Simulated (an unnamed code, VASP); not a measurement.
# AlRu in two plane-wave programs

One calculation is typed for both programs; each brings its own data sets. How far apart do they land? The cell is taken from a series of runs on this material, whose earlier steps may have relaxed, scaled, displaced or heated it; both programs get it as it stands.

Program: the unnamed code. Level of theory: plane waves, with VASP 6.6.1 beside it; PBEsol. Results are calculated unless marked as measured.

**1. Set-up**

It takes space group Cmmm (No. 65, orthorhombic). The conventional cell has a = 4.190 Å, b = 4.377 Å, c = 2.932 Å, α = 90.00°, β = 90.00°, γ = 90.00°. Al has 8 Ru at 2.56 to 2.63 Å nearest. Nearest to Ru lie 8 Al at 2.56 to 2.63 Å. Farther neighbours are not listed.

**2. VASP: zone-centre phonons, PBEsol**

Second derivatives magnify differences that forces hide, and they need a tight electronic threshold.

Lines of VASP's logs that name or quote its potential files are left out.

Contents of INCAR:

```
SYSTEM = AlRu
PREC = Accurate
ENCUT = 500
EDIFF = 1E-08
NELM = 120
ISMEAR = 1
SIGMA = 0.2
LREAL = .FALSE.
ALGO = Normal
GGA = PS
NBANDS = 14
LASPH = .TRUE.
LORBIT = 11
LWAVE = .FALSE.
LCHARG = .FALSE.
ISIF = 2
IBRION = 8
GGA_COMPAT = .FALSE.
KPAR = 2
```

Contents of POSCAR:

```
AlRu
1.0
    3.0288604947      0.0661862114      0.0000000000
    0.0661862114      3.0288604947      0.0000000000
    0.0000000000      0.0000000000      2.9315693392
Al Ru
1 1
Direct
    0.0000000000      0.0000000000      0.0000000000
    0.5000000000      0.5000000000      0.5000000000
```

Contents of KPOINTS:

```
Automatic mesh
0
Gamma
16 16 16
0 0 0
```

The projector-augmented-wave data sets are Al and Ru_pv (PBE family, release 64).

Launch:

```sh
$ mpirun -np 2 vasp_std
```

Numbers of over 12 decimals in the logs are rounded to 6 here.

The log of the run:

```text
[banner, memory and clock lines left out]
running    2 mpi-ranks, on    1 nodes
 distrk:  each k-point on    1 cores,    2 groups
 distr:  one band on    1 cores,    1 groups

 POSCAR found type information on POSCAR AlRu
 POSCAR found :  2 types and       2 ions
|                                                                             |
|               ----> ADVICE to this user running VASP <----                  |
|                                                                             |
|     You enforced a specific xc type in the INCAR file but a different       |
|     [... a line on the potential file left out ...]
|     I HOPE YOU KNOW WHAT YOU ARE DOING!                                     |
|                                                                             |

 LDA part: xc-table for (Slater+PW92), standard interpolation
 POSCAR, INCAR and KPOINTS ok, starting setup
 FFT: planning ... GRIDC
 FFT: planning ... GRID_SOFT
 FFT: planning ... GRID
 WAVECAR not read
 entering main loop
       N       E                     dE             d eps       ncg     rms          rms(c)
DAV:   1     0.109844574048E+03    0.10984E+03   -0.92339E+03 18956   0.109E+03
DAV:   2    -0.144139181513E+02   -0.12426E+03   -0.11866E+03 20382   0.312E+02
DAV:   3    -0.162548221014E+02   -0.18409E+01   -0.18298E+01 22572   0.402E+01
DAV:   4    -0.162699523206E+02   -0.15130E-01   -0.15127E-01 23572   0.368E+00
DAV:   5    -0.162702122085E+02   -0.25989E-03   -0.25988E-03 23410   0.417E-01    0.131E+01
DAV:   6    -0.155869309259E+02    0.68328E+00   -0.30977E+00 18870   0.201E+01    0.242E+00
DAV:   7    -0.155003336002E+02    0.86597E-01   -0.25621E-01 19596   0.599E+00    0.208E+00
DAV:   8    -0.154811145271E+02    0.19219E-01   -0.22804E-02 23646   0.124E+00    0.214E-01
DAV:   9    -0.154808622827E+02    0.25224E-03   -0.75473E-04 22700   0.186E-01    0.139E-01
DAV:  10    -0.154808487394E+02    0.13543E-04   -0.44589E-05 23588   0.775E-02    0.132E-02
DAV:  11    -0.154808466772E+02    0.20622E-05   -0.61885E-06 23480   0.299E-02    0.918E-03
DAV:  12    -0.154808464595E+02    0.21768E-06   -0.31716E-07 23242   0.625E-03    0.168E-03
DAV:  13    -0.154808463211E+02    0.13839E-06   -0.10479E-08 17960   0.116E-03    0.180E-04
DAV:  14    -0.154808463079E+02    0.13170E-07   -0.10238E-09 16662   0.328E-04    0.499E-05
DAV:  15    -0.154808463062E+02    0.16908E-08   -0.15760E-10 14850   0.118E-04
   1 F= -.15480846E+02 E0= -.15480406E+02  d E =-.131957E-02
 Linear response reoptimize wavefunctions to high precision
DAV:   1    -0.154808463068E+02   -0.62209E-09   -0.56311E-11 17400   0.702E-05
DAV:   2    -0.154808463068E+02    0.13642E-11   -0.14967E-11 14148   0.270E-05
 Linear response DOF=           4
 Linear response progress:
  Degree of freedom:   1/  4
       N       E                     dE             d eps       ncg     rms          rms(c)
RMM:   1    -0.675969793904E-02   -0.67597E-02    0.50112E-03 61763   0.112E+00
RMM:   2    -0.628213657275E-02    0.47756E-03   -0.44987E-04 49771   0.152E-01    0.621E-02
RMM:   3    -0.622626085633E-02    0.55876E-04   -0.18320E-04 48302   0.818E-02    0.293E-02
RMM:   4    -0.629616487103E-02   -0.69904E-04   -0.88625E-05 51689   0.540E-02    0.744E-03
RMM:   5    -0.630022853844E-02   -0.40637E-05   -0.30304E-06 49988   0.158E-02    0.197E-03
RMM:   6    -0.630362313414E-02   -0.33946E-05   -0.29061E-07 56412   0.431E-03    0.927E-04
RMM:   7    -0.630223384679E-02    0.13893E-05   -0.32803E-08 53522   0.123E-03    0.136E-04
RMM:   8    -0.630256080695E-02   -0.32696E-06   -0.71850E-09 56817   0.348E-04    0.894E-05
RMM:   9    -0.630263875436E-02   -0.77947E-07   -0.27305E-09 59096   0.109E-04    0.438E-05
RMM:  10    -0.630265573335E-02   -0.16979E-07   -0.16343E-09 58608   0.350E-05    0.431E-06
RMM:  11    -0.630266439624E-02   -0.86629E-08   -0.13862E-09 59397   0.192E-05    0.308E-06
 first order change of Fermi-energy   0.15604E-03
 force on displaced ion       1 direction 1 :  -7.679   1.512   0.000
 Linear response progress:
  Degree of freedom:   2/  4
       N       E                     dE             d eps       ncg     rms          rms(c)
RMM:   1    -0.612289461052E-02   -0.61229E-02    0.24272E-03 34830   0.102E+00
RMM:   2    -0.570102954818E-02    0.42187E-03   -0.36183E-04 27664   0.136E-01    0.567E-02
RMM:   3    -0.566882737390E-02    0.32202E-04   -0.12676E-04 27023   0.698E-02    0.279E-02
RMM:   4    -0.573430262160E-02   -0.65475E-04   -0.68330E-05 28981   0.486E-02    0.677E-03
RMM:   5    -0.573921708634E-02   -0.49145E-05   -0.20310E-06 28068   0.133E-02    0.161E-03
RMM:   6    -0.574124990042E-02   -0.20328E-05   -0.14156E-07 31848   0.337E-03    0.743E-04
RMM:   7    -0.574031248593E-02    0.93741E-06   -0.13608E-08 29928   0.994E-04    0.107E-04
RMM:   8    -0.574055108614E-02   -0.23860E-06   -0.24123E-09 31881   0.278E-04    0.632E-05
RMM:   9    -0.574064552032E-02   -0.94434E-07   -0.35617E-10 32626   0.859E-05    0.300E-05
RMM:  10    -0.574065540595E-02   -0.98856E-08   -0.46848E-10 32935   0.293E-05    0.240E-06
 first order change of Fermi-energy  -0.21163E-03
 force on displaced ion       1 direction 3 :  -0.000   0.000  -7.402
 Linear response progress:
  Degree of freedom:   3/  4
       N       E                     dE             d eps       ncg     rms          rms(c)
RMM:   1    -0.544620796925E+00   -0.54462E+00    0.37891E+00 33820   0.646E+01
RMM:   2    -0.653825858811E+00   -0.10921E+00   -0.12124E-01 48625   0.310E+00    0.164E-01
RMM:   3    -0.653959311388E+00   -0.13345E-03   -0.20571E-03 57807   0.355E-01    0.927E-02
RMM:   4    -0.653347498860E+00    0.61181E-03   -0.24590E-04 58674   0.149E-01    0.219E-02
RMM:   5    -0.653265135631E+00    0.82363E-04   -0.22089E-05 62989   0.390E-02    0.105E-02
RMM:   6    -0.653195379693E+00    0.69756E-04   -0.24893E-06 64188   0.124E-02    0.107E-03
RMM:   7    -0.653194964607E+00    0.41509E-06   -0.29244E-07 65303   0.280E-03    0.382E-04
RMM:   8    -0.653195634748E+00   -0.67014E-06   -0.32703E-07 65442   0.115E-03    0.121E-04
RMM:   9    -0.653196840735E+00   -0.12060E-05   -0.24641E-07 70352   0.525E-04    0.616E-05
RMM:  10    -0.653197661868E+00   -0.82113E-06   -0.13172E-07 67089   0.304E-04    0.145E-05
RMM:  11    -0.653197692651E+00   -0.30783E-07   -0.93782E-08 73638   0.191E-04    0.722E-06
RMM:  12    -0.653197656049E+00    0.36602E-07   -0.51581E-08 66954   0.144E-04    0.412E-06
RMM:  13    -0.653197634226E+00    0.21823E-07   -0.38875E-08 68075   0.111E-04    0.107E-06
RMM:  14    -0.653197637421E+00   -0.31948E-08   -0.26400E-08 69280   0.915E-05    0.594E-07
 first order change of Fermi-energy  -0.40410E-03
 force on displaced ion       2 direction 1 :  -7.691   1.508   0.000
 Linear response progress:
  Degree of freedom:   4/  4
       N       E                     dE             d eps       ncg     rms          rms(c)
RMM:   1    -0.540691951793E+00   -0.54069E+00    0.36476E+00 19249   0.641E+01
RMM:   2    -0.647589795413E+00   -0.10690E+00   -0.11817E-01 27461   0.303E+00    0.154E-01
RMM:   3    -0.647590352884E+00   -0.55747E-06   -0.20579E-03 32394   0.349E-01    0.869E-02
RMM:   4    -0.646862818967E+00    0.72753E-03   -0.23450E-04 32722   0.145E-01    0.220E-02
RMM:   5    -0.646779656055E+00    0.83163E-04   -0.20528E-05 34484   0.371E-02    0.890E-03
RMM:   6    -0.646727307876E+00    0.52348E-04   -0.24412E-06 35973   0.116E-02    0.137E-03
RMM:   7    -0.646726222123E+00    0.10858E-05   -0.50789E-07 35633   0.282E-03    0.432E-04
RMM:   8    -0.646726357577E+00   -0.13545E-06   -0.33415E-07 36298   0.116E-03    0.205E-04
RMM:   9    -0.646727251219E+00   -0.89364E-06   -0.21742E-07 37171   0.599E-04    0.832E-05
RMM:  10    -0.646728653834E+00   -0.14026E-05   -0.10144E-07 37985   0.339E-04    0.145E-05
RMM:  11    -0.646728511428E+00    0.14241E-06   -0.81755E-08 38195   0.202E-04    0.640E-06
RMM:  12    -0.646728500315E+00    0.11114E-07   -0.46602E-08 37818   0.144E-04    0.193E-06
RMM:  13    -0.646728489294E+00    0.11020E-07   -0.34667E-08 40417   0.108E-04    0.134E-06
RMM:  14    -0.646728497072E+00   -0.77780E-08   -0.23089E-08 36211   0.906E-05    0.996E-07
 first order change of Fermi-energy   0.21756E-02
 force on displaced ion       2 direction 3 :   0.000   0.000  -7.409
 Linear response finished
```

Parts of OUTCAR (step 2):

```text
ion  position               nearest neighbor table
   1  0.000  0.000  0.000-   2 2.56   2 2.56   2 2.56   2 2.56   2 2.63   2 2.63   2 2.63   2 2.63

  LATTYP: Found a base centered orthorhombic cell.
 ALAT       =     4.1898541523
 B/A-ratio  =     1.0446800458
 C/A-ratio  =     0.6996829084

 Subroutine GETGRP returns: Found  8 space group operations
 (whereof  8 operations were pure point group operations)

The static configuration has the point symmetry D_2h.

 Found    657 irreducible k-points:

   k-points           NKPTS =    657   k-points in BZ     NKDIM =    657   number of bands    NBANDS=     14

   dimension x,y,z NGX =    24 NGY =   24 NGZ =   24
   dimension x,y,z NGXF=    48 NGYF=   48 NGZF=   48

   ENCUT  =  500.0 eV  36.75 Ry    6.06 a.u.   5.52  5.52  5.34*2*pi/ulx,y,z

   NELECT =      17.0000    total number of electrons

 k-points in reciprocal lattice and weights: Automatic mesh
   0.00000000  0.00000000  0.00000000       0.000
   0.06250000  0.00000000  0.00000000       0.001
   0.12500000  0.00000000  0.00000000       0.001
   0.18750000  0.00000000  0.00000000       0.001
   0.25000000  0.00000000  0.00000000       0.001
   0.31250000  0.00000000  0.00000000       0.001
   0.37500000  0.00000000  0.00000000       0.001
   0.43750000  0.00000000  0.00000000       0.001
   0.50000000  0.00000000  0.00000000       0.000
[...]
-0.43750000  0.43750000  0.50000000       0.000
   0.50000000  0.50000000  0.50000000       0.000

 average (electrostatic) potential at core
       1 -68.3658       2 -68.0820

  Total       -0.9220478     -0.9220478      0.0169375     -0.9397960      0.0000000      0.0000000
  in kB      -54.9556961    -54.9556961      1.0095056    -56.0135211      0.0000000      0.0000000
  external PRESSURE =     -36.3006288 kB  Pullay stress =       0.0000000 kB

  energy-cutoff  :      500.00
  volume of cell :       26.88
      direct lattice vectors                 reciprocal lattice vectors
     3.028860495  0.066186211  0.000000000     0.330314893 -0.007217992  0.000000000
     0.066186211  3.028860495  0.000000000    -0.007217992  0.330314893  0.000000000
     0.000000000  0.000000000  2.931569339     0.000000000  0.000000000  0.341114224

 POSITION                                       TOTAL-FORCE (eV/Angst)
 -----------------------------------------------------------------------------------
      0.00000      0.00000      0.00000        -0.000000      0.000000      0.000000
      1.54752      1.54752      1.46578         0.000000      0.000000      0.000000
 -----------------------------------------------------------------------------------
    total drift:                                0.000000     -0.000000     -0.000000

 Eigenvectors and eigenvalues of the dynamical matrix
 ----------------------------------------------------

   1 f  =   10.270930 THz    64.534157 2PiTHz  342.601351 cm-1    42.477135 meV
             X         Y         Z           dx          dy          dz
      0.000000  0.000000  0.000000     0.628149   -0.628149    0.000000
      1.547523  1.547523  1.465785    -0.324697    0.324697    0.000000

   2 f  =    9.217715 THz    57.916613 2PiTHz  307.469886 cm-1    38.121390 meV
             X         Y         Z           dx          dy          dz
      0.000000  0.000000  0.000000     0.000000    0.000000    0.888338
      1.547523  1.547523  1.465785     0.000000    0.000000   -0.459191

   3 f  =    8.414885 THz    52.872279 2PiTHz  280.690334 cm-1    34.801150 meV
             X         Y         Z           dx          dy          dz
      0.000000  0.000000  0.000000    -0.628041   -0.628041    0.000000
      1.547523  1.547523  1.465785     0.324907    0.324907    0.000000

   4 f/i=    0.001705 THz     0.010713 2PiTHz    0.056874 cm-1     0.007051 meV
             X         Y         Z           dx          dy          dz
      0.000000  0.000000  0.000000     0.000000    0.000000   -0.459191
      1.547523  1.547523  1.465785     0.000000    0.000000   -0.888338

   5 f/i=    0.001907 THz     0.011980 2PiTHz    0.063599 cm-1     0.007885 meV
             X         Y         Z           dx          dy          dz
      0.000000  0.000000  0.000000    -0.324697    0.324697    0.000000
      1.547523  1.547523  1.465785    -0.628149    0.628149    0.000000

   6 f/i=    0.004375 THz     0.027490 2PiTHz    0.145938 cm-1     0.018094 meV
             X         Y         Z           dx          dy          dz
      0.000000  0.000000  0.000000    -0.324907   -0.324907    0.000000
      1.547523  1.547523  1.465785    -0.628041   -0.628041    0.000000

 ELASTIC MODULI CONTR FROM IONIC RELAXATION (kBar)
 Direction    XX          YY          ZZ          XY          YZ          ZX
 --------------------------------------------------------------------------------
 XX           0.0000      0.0000      0.0000      0.0000      0.0000      0.0000
 YY           0.0000      0.0000      0.0000      0.0000      0.0000      0.0000
 ZZ           0.0000      0.0000      0.0000      0.0000      0.0000      0.0000
 XY           0.0000      0.0000      0.0000      0.0000      0.0000      0.0000
 YZ           0.0000      0.0000      0.0000      0.0000      0.0000      0.0000
 ZX           0.0000      0.0000      0.0000      0.0000      0.0000      0.0000
 --------------------------------------------------------------------------------
```

(Continued in part 2 of 2.)

[Lines on the potential files, build, host, timing and source positions are cut from VASP's logs without a mark.]

[Logs are printed without paths, hosts, clocks, repeated set-up lines and the standing remarks that a program may print on its own settings, such as how far it seeks lower states.]

[Hosts, paths, dates, database ids (printed as entryN), source tags and the programs' standing remarks are cut or masked in the printed files.]

[VASP runs that did not converge can be left out without a line of their own.]
